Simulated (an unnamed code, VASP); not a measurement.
**Cu3AsS4 (Pmn2_1 (measured, COD) Cu3AsS4, displaced supercell): VASP beside the unnamed code**

Aim: how closely do two programs agree when they are given the same cell, functional and k mesh? Of the first pair: The structure shown is the start of the unnamed-code relaxation below; VASP solves that cell, so the two are compared at the walk's first step.

Method: plane waves, with VASP 6.6.1 beside it; LDA, in the unnamed code.

## 1. The structure

The cell holds 64 atoms: 24 Cu, 8 As and 32 S. Cell: a = 7.430 Å, b = 12.920 Å, c = 12.360 Å, α = 90.0°, β = 90.0°, γ = 90.0°. It derives from Cu3AsS4 (Pmn2_1 (measured, COD)), repeated 1×2×2. As first built, before any earlier steps moved the atoms or strained the cell (in the runner's words): Pmn2_1 (measured, COD) Cu3AsS4 (cell 7.43, 6.46, 6.18, 90, 90, 90), 1 x 2 x 2 conventional cells; every coordinate displaced by a Gaussian of 0.05 A.

## 2. The unnamed code: relaxation, LDA

The unnamed code runs on its PAW soft_1 files.

The two programs are compared at the cell with which this relaxation starts, whose forces are those of its first step.

Contents of input.yaml:

```yaml
crystal:
  lattice:
    - [7.43, 0.0, 0.0]
    - [0.0, 12.92, 0.0]
    - [0.0, 0.0, 12.36]
  atoms:
    - { symbol: Cu, position: [0.008288976666933885, 0.0785759472783655, 0.24991239288369327] }
    - { symbol: Cu, position: [0.49990431629662246, 0.4132470331923396, 0.9990608430395491] }
    - { symbol: Cu, position: [0.7634755826796692, 0.17168526753511773, 0.4969042683547154] }
    - { symbol: Cu, position: [0.7413062641871074, 0.32145543928310955, 0.2437686915609618] }
    - { symbol: Cu, position: [0.25623791855221884, 0.3295823083568899, 0.24712765582013937] }
    - { symbol: Cu, position: [0.258730180019459, 0.17132286408425876, 0.49589770126818267] }
    - { symbol: As, position: [0.0174543652727266, 0.4161571358201317, 5.9383123967435727e-05] }
    - { symbol: As, position: [0.4909029969357436, 0.09248032192852898, 0.25301518757666375] }
    - { symbol: S, position: [0.015111968844660121, 0.4160104828744261, 0.17962813734233146] }
    - { symbol: S, position: [0.49978434399839117, 0.08408277326298814, 0.42731587618314376] }
    - { symbol: S, position: [0.009890521803924633, 0.06923637552863998, 0.4334215975894362] }
    - { symbol: S, position: [0.49948266433037225, 0.4304208350306697, 0.19507500332008004] }
    - { symbol: S, position: [0.7397421616626135, 0.15882785181548628, 0.1834174915563757] }
    - { symbol: S, position: [0.7430181547594258, 0.33191373767077464, 0.4318812018982754] }
    - { symbol: S, position: [0.24211218576187785, 0.343260405199195, 0.4344479490143624] }
    - { symbol: S, position: [0.25740746955197047, 0.16862553518352721, 0.18288201615217253] }
    - { symbol: Cu, position: [0.9928999587388314, 0.07170247456568866, 0.7559284620586155] }
    - { symbol: Cu, position: [0.5095082676406117, 0.4133371250558765, 0.4917404754657894] }
    - { symbol: Cu, position: [0.758350088745752, 0.16928948174749522, 0.9940539994668761] }
    - { symbol: Cu, position: [0.7437021500013913, 0.32796077254254236, 0.7402018718051244] }
    - { symbol: Cu, position: [0.2603328776658009, 0.3378429143647827, 0.7424331999681748] }
    - { symbol: Cu, position: [0.24582221175666386, 0.1674435402344519, 0.9861914560763893] }
    - { symbol: As, position: [0.9886360972822968, 0.4187670504844608, 0.5019850184722301] }
    - { symbol: As, position: [0.492881638397961, 0.08390759417500654, 0.7503573999095162] }
    - { symbol: S, position: [0.0015457998104704872, 0.41471881900530716, 0.6644124241853308] }
    - { symbol: S, position: [0.4929209274001084, 0.07654228935082524, 0.9281416798920656] }
    - { symbol: S, position: [0.010615564231951358, 0.0638493353016649, 0.9291873153979278] }
    - { symbol: S, position: [0.4987061626795587, 0.42706486799115273, 0.6896573907284663] }
    - { symbol: S, position: [0.7469068980634848, 0.16473405834833985, 0.6781547412926822] }
    - { symbol: S, position: [0.7649084553338522, 0.336087932307646, 0.9307301760485772] }
    - { symbol: S, position: [0.2492717342406735, 0.33282994095732904, 0.9316193247732447] }
    - { symbol: S, position: [0.25202322848954734, 0.16749248009986598, 0.6817652057300445] }
    - { symbol: Cu, position: [0.003271101239391609, 0.5818101886560819, 0.24752703806132892] }
    - { symbol: Cu, position: [0.4974833856902526, 0.9210569312201615, 0.004340716529619055] }
    - { symbol: Cu, position: [0.7435491045744984, 0.6694254527485572, 0.4940026553524768] }
    - { symbol: Cu, position: [0.7550361218970988, 0.828598890918994, 0.23875134091552216] }
    - { symbol: Cu, position: [0.24600381638310434, 0.8329332418071468, 0.24919213225559458] }
    - { symbol: Cu, position: [0.24318078833245332, 0.6674184562113302, 0.4905424921006057] }
    - { symbol: As, position: [0.009139207922474904, 0.9130217857581092, 0.00042586971673552846] }
    - { symbol: As, position: [0.48988030531410814, 0.5909062315046868, 0.2522652923129836] }
    - { symbol: S, position: [0.00325402072406786, 0.9176006176188101, 0.18099743627212028] }
    - { symbol: S, position: [0.4922108961993305, 0.5839361250289283, 0.42522213886200355] }
    - { symbol: S, position: [0.9945096198526787, 0.5636193381186784, 0.4409123701806739] }
    - { symbol: S, position: [0.5120367735776299, 0.92404051296605, 0.18526692554198507] }
    - { symbol: S, position: [0.7417391693421485, 0.6642445678182878, 0.18595945307439918] }
    - { symbol: S, position: [0.7479700289313573, 0.8323878481994584, 0.4287386388803644] }
    - { symbol: S, position: [0.2564237560269177, 0.8264875556132284, 0.439373711832194] }
    - { symbol: S, position: [0.25145999059353297, 0.6637131976836164, 0.18356758088864833] }
    - { symbol: Cu, position: [0.9968141753966882, 0.5774831658925013, 0.7499141815134649] }
    - { symbol: Cu, position: [0.4939853108594289, 0.9167278799243612, 0.49745394793271147] }
    - { symbol: Cu, position: [0.75512305171509, 0.6674773295532151, 0.9944732409859727] }
    - { symbol: Cu, position: [0.7565121854166157, 0.838191518529995, 0.7444059248653631] }
    - { symbol: Cu, position: [0.257372581547653, 0.8352666409008289, 0.7392236539731794] }
    - { symbol: Cu, position: [0.2517410504141759, 0.6626603814392725, 0.9974902543109506] }
    - { symbol: As, position: [0.0009191534945827273, 0.9168539755281552, 0.4989985038672205] }
    - { symbol: As, position: [0.4953590117262243, 0.5894950088319932, 0.7432704634179309] }
    - { symbol: S, position: [0.005919882846869434, 0.913872487440758, 0.6736388404362311] }
    - { symbol: S, position: [0.49165027442290965, 0.5889508999959968, 0.9292037170513804] }
    - { symbol: S, position: [0.003318848323701766, 0.5787197195407331, 0.9377279043458189] }
    - { symbol: S, position: [0.5012016330452354, 0.9245792841134449, 0.6919630113340521] }
    - { symbol: S, position: [0.7553441697779413, 0.6686606020292322, 0.6835867819285271] }
    - { symbol: S, position: [0.7500862892318307, 0.8423648101495717, 0.9358377399876592] }
    - { symbol: S, position: [0.2547287520971474, 0.839055572403591, 0.933225876449567] }
    - { symbol: S, position: [0.25936990599345006, 0.6649452862907279, 0.6864890117129538] }
kpoints:
  mp_grid:
    grid: [2, 1, 1]
hamiltonian:
  xc: lda
  pseudopotentials:
    kind: paw
    xc_functional: pbe
    paw:
      folder: "./paw"
scf:
  occupations:
    method: fermi_dirac
    width: 0.025
relax:
  f_tol: 0.05
  max_steps: 79
  cell: {}
output:
  forces: true
```

Command:

```console
$ python workflow.py
```

This run, without the script's others, took 11 min on 4 threads of Arm Neoverse V2, shared host.

## 3. VASP: single point, LDA, start cell, pair 1

The same cell, functional (in two slightly different forms), mesh and smearing now go to VASP, with its own data sets.

Lines of VASP's logs that name or quote its potential files are left out.

Contents of INCAR:

```
SYSTEM = Cu3AsS4
PREC = Accurate
ENCUT = 520
EDIFF = 1E-06
NELM = 120
ISMEAR = -1
SIGMA = 0.025
LREAL = Auto
ALGO = Normal
GGA = PW92
NBANDS = 296
LASPH = .TRUE.
LORBIT = 11
LWAVE = .FALSE.
LCHARG = .FALSE.
ISIF = 2
GGA_COMPAT = .FALSE.
EFERMI = MIDGAP
KPAR = 2
```

Contents of POSCAR:

```
Cu3AsS4
1.0
    7.4300000000      0.0000000000      0.0000000000
    0.0000000000     12.9200000000      0.0000000000
    0.0000000000      0.0000000000     12.3600000000
Cu As S
24 8 32
Direct
    0.0082907133      0.0785758514      0.2499110032
    0.4999057873      0.4132507740      0.9990614887
    0.7634724092      0.1716873065      0.4969012945
    0.7413055182      0.3214551084      0.2437702265
    0.2562314939      0.3295820433      0.2471278317
    0.2587348587      0.1713235294      0.4958980583
    0.9928936743      0.0717027864      0.7559304207
    0.5095020188      0.4133359133      0.4917394822
    0.7583445491      0.1692879257      0.9940533981
    0.7437012113      0.3279643963      0.7402022654
    0.2603364738      0.3378405573      0.7424352751
    0.2458277254      0.1674458204      0.9861893204
    0.0032705249      0.5818111455      0.2475242718
    0.4974831763      0.9210603715      0.0043446602
    0.7435531629      0.6694272446      0.4940048544
    0.7550336474      0.8285990712      0.2387540453
    0.2460026918      0.8329334365      0.2491909385
    0.2431763122      0.6674148607      0.4905420712
    0.9968102288      0.5774845201      0.7499110032
    0.4939838493      0.9167260062      0.4974514563
    0.7551278600      0.6674767802      0.9944741100
    0.7565141319      0.8381888545      0.7444093851
    0.2573755047      0.8352631579      0.7392233010
    0.2517362046      0.6626625387      0.9974919094
    0.0174562584      0.4161609907      0.0000566343
    0.4909017497      0.0924767802      0.2530177994
    0.9886406460      0.4187693498      0.5019822006
    0.4928802153      0.0839086687      0.7503559871
    0.0091386272      0.9130185759      0.0004288026
    0.4898788694      0.5909055728      0.2522653722
    0.0009152086      0.9168575851      0.4989967638
    0.4953566622      0.5894969040      0.7432686084
    0.0151144011      0.4160139319      0.1796278317
    0.4997846568      0.0840789474      0.4273139159
    0.0098923284      0.0692337461      0.4334223301
    0.4994885599      0.4304179567      0.1950728155
    0.7397442799      0.1588312693      0.1834142395
    0.7430148048      0.3319117647      0.4318851133
    0.2421130552      0.3432585139      0.4344498382
    0.2574024226      0.1686222910      0.1828802589
    0.0015477793      0.4147213622      0.6644093851
    0.4929205922      0.0765402477      0.9281391586
    0.0106191117      0.0638467492      0.9291909385
    0.4987079408      0.4270665635      0.6896601942
    0.7469044415      0.1647368421      0.6781553398
    0.7649125168      0.3360913313      0.9307281553
    0.2492732167      0.3328328173      0.9316181230
    0.2520188425      0.1674922601      0.6817637540
    0.0032570659      0.9176006192      0.1809951456
    0.4922072678      0.5839396285      0.4252184466
    0.9945087483      0.5636222910      0.4409142395
    0.5120323015      0.9240402477      0.1852669903
    0.7417362046      0.6642414861      0.1859627832
    0.7479676985      0.8323916409      0.4287378641
    0.2564199192      0.8264860681      0.4393770227
    0.2514535666      0.6637151703      0.1835679612
    0.0059219381      0.9138699690      0.6736407767
    0.4916554509      0.5889473684      0.9292071197
    0.0033243607      0.5787229102      0.9377265372
    0.5011978466      0.9245820433      0.6919660194
    0.7553432032      0.6686609907      0.6835841424
    0.7500807537      0.8423684211      0.9358414239
    0.2547240915      0.8390557276      0.9332281553
    0.2593674293      0.6649458204      0.6864886731
```

Contents of KPOINTS:

```
Automatic mesh
0
Gamma
2 1 1
0 0 0
```

PAW data sets: Cu, As and S (LDA family, release 64).

Command:

```console
$ mpirun -np 8 vasp_std
```

The log of the run:

```text
[banner, memory and clock lines left out]
running    8 mpi-ranks, on    1 nodes
[...]
|                                                                             |
|           W    W    AA    RRRRR   N    N  II  N    N   GGGG   !!!           |
|           W    W   A  A   R    R  NN   N  II  NN   N  G    G  !!!           |
|           W    W  A    A  R    R  N N  N  II  N N  N  G       !!!           |
|           W WW W  AAAAAA  RRRRR   N  N N  II  N  N N  G  GGG   !            |
|           WW  WW  A    A  R   R   N   NN  II  N   NN  G    G                |
|           W    W  A    A  R    R  N    N  II  N    N   GGGG   !!!           |
|                                                                             |
|     For optimal performance we recommend to set                             |
|       NCORE = 2 up to number-of-cores-per-socket                            |
|     NCORE specifies how many cores store one orbital (NPAR=cpu/NCORE).      |
|     This setting can greatly improve the performance of VASP for DFT.       |
[...]
|                                                                             |
|     You enforced a specific xc type in the INCAR file but a different       |
|     [... a line on the potential file left out ...]
|     I HOPE YOU KNOW WHAT YOU ARE DOING!                                     |
|                                                                             |

 LDA part: xc-table for (Slater(with rela. corr.)+PW92), standard interpolation
 POSCAR, INCAR and KPOINTS ok, starting setup
[...]
entering main loop
       N       E                     dE             d eps       ncg     rms          rms(c)
DAV:   1     0.558586151637E+04    0.55859E+04   -0.19578E+05  1184   0.196E+03
DAV:   2     0.100993154265E+04   -0.45759E+04   -0.44114E+04  1184   0.505E+02
DAV:   3    -0.135699892231E+03   -0.11456E+04   -0.10583E+04  1448   0.255E+02
DAV:   4    -0.329176289108E+03   -0.19348E+03   -0.18501E+03  1872   0.114E+02
[...]
DAV:  23    -0.316246012838E+03   -0.43152E-05   -0.49831E-05  1816   0.478E-02    0.175E-02
DAV:  24    -0.316246010512E+03    0.23264E-05   -0.14603E-05  1176   0.456E-02    0.901E-03
DAV:  25    -0.316246010098E+03    0.41368E-06   -0.79651E-06  1216   0.269E-02
   1 F= -.31624601E+03 E0= -.31623830E+03  d E =-.154269E-01
```

OUTCAR, selected parts (step 3):

```text
  Total      -32.0375675    -29.3098144    -31.7848755     -2.4187746     -4.0302636      0.6631516
  in kB      -43.2613750    -39.5780008    -42.9201567     -3.2661504     -5.4421968      0.8954753
  external PRESSURE =     -41.9198442 kB  Pullay stress =       0.0000000 kB

 POSITION                                       TOTAL-FORCE (eV/Angst)
 -----------------------------------------------------------------------------------
      0.06160      1.01520      3.08890        -0.058405      0.075827     -0.028820
      3.71430      5.33920     12.34840         0.187538      0.312620      0.080130
      5.67260      2.21820      6.14170        -0.175691     -0.415587     -0.125069
      5.50790      4.15320      3.01300         0.189720      0.454318      0.048926
      1.90380      4.25820      3.05450        -0.071358      0.342376      0.166463
      1.92240      2.21350      6.12930        -0.043771      0.115580      0.051557
      7.37720      0.92640      9.34330        -0.014111      0.226312     -0.824171
      3.78560      5.34030      6.07790        -0.524483      0.367795      0.447093
      5.63450      2.18720     12.28650        -0.140505     -0.189975     -0.086590
      5.52570      4.23730      9.14890         0.089765      0.185866      0.132963
      1.93430      4.36490      9.17650        -0.230052     -0.295807      0.080472
      1.82650      2.16340     12.18930         0.109203     -0.171896      0.224244
      0.02430      7.51700      3.05940        -0.208298     -0.207607      0.134411
      3.69630     11.90010      0.05370         0.119418     -0.110620      0.166174
[...]
-----------------------------------------------------------------------------------
    total drift:                               -0.007008      0.012060     -0.045319

  FREE ENERGIE OF THE ION-ELECTRON SYSTEM (eV)
  ---------------------------------------------------
  free  energy   TOTEN  =      -316.2460100980 eV

  energy  without entropy=     -316.2305831913  energy(sigma->0) =     -316.23829664

[... 2 further parts left out ...]
```

This run has no spin polarisation, so a moment on Cu, if there is one, isn't seen.

## 4. Comparison

Known differences besides the potentials themselves: the data sets hold 768 valence electrons in the unnamed code (on its PAW soft_1 files) and 496 in VASP; VASP's log shows a relativistic correction to its local exchange, the unnamed code's none; the unnamed code takes its cutoff from its data sets, VASP runs at 520 eV. Total energies have different zeros and are not compared.

Forces on 9 of the 64 atoms, those with the largest forces and the largest differences (eV/Å; atoms numbered as in POSCAR):

| atom | unnamed code x, y, z | VASP x, y, z |
| --- | --- | --- |
| As27 | 0.086, -2.889, -2.390 | 0.090, -2.944, -2.454 |
| As31 | -0.050, -1.539, -0.846 | -0.054, -1.570, -0.872 |
| S35 | -0.117, 1.917, -0.259 | -0.117, 1.889, -0.247 |
| S41 | -0.021, -0.139, 4.168 | -0.022, -0.152, 4.203 |
| S43 | -0.434, 2.124, 0.421 | -0.436, 2.103, 0.444 |
| S51 | -0.066, 3.987, -1.508 | -0.070, 4.003, -1.522 |
| S54 | 0.001, -0.084, 0.143 | 0.060, -0.050, 0.163 |
| S62 | 0.033, -1.010, -0.262 | 0.095, -0.989, -0.238 |
| S64 | -1.561, 0.816, -0.736 | -1.523, 0.800, -0.734 |

The forces differ by 24 meV/Å r.m.s., which is 3.2 % of the r.m.s. force of 0.744 eV/Å (both taken over all components).

## 5. The unnamed code: relaxation, LDA

This run makes the geometry at which the two programs are then compared. The cell compared in this pair holds 1088.00 Å³, against 1186.51 Å³ for the pair before.

The structure compared here is the end of the unnamed-code relaxation.

This is the run of step 2 again, met here at its other cell.

[end of part 1 of 2]

[Lines on the potential files, build, host, timing and source positions are cut from VASP's logs without a mark.]

[Logs are printed without paths, hosts, clocks, repeated set-up lines and the standing remarks that a program may print on its own settings, such as how far it seeks lower states.]

[Hosts, paths, dates, database ids (printed as entryN), source tags and the programs' standing remarks are cut or masked in the printed files.]

[VASP runs that did not converge can be left out without a line of their own.]
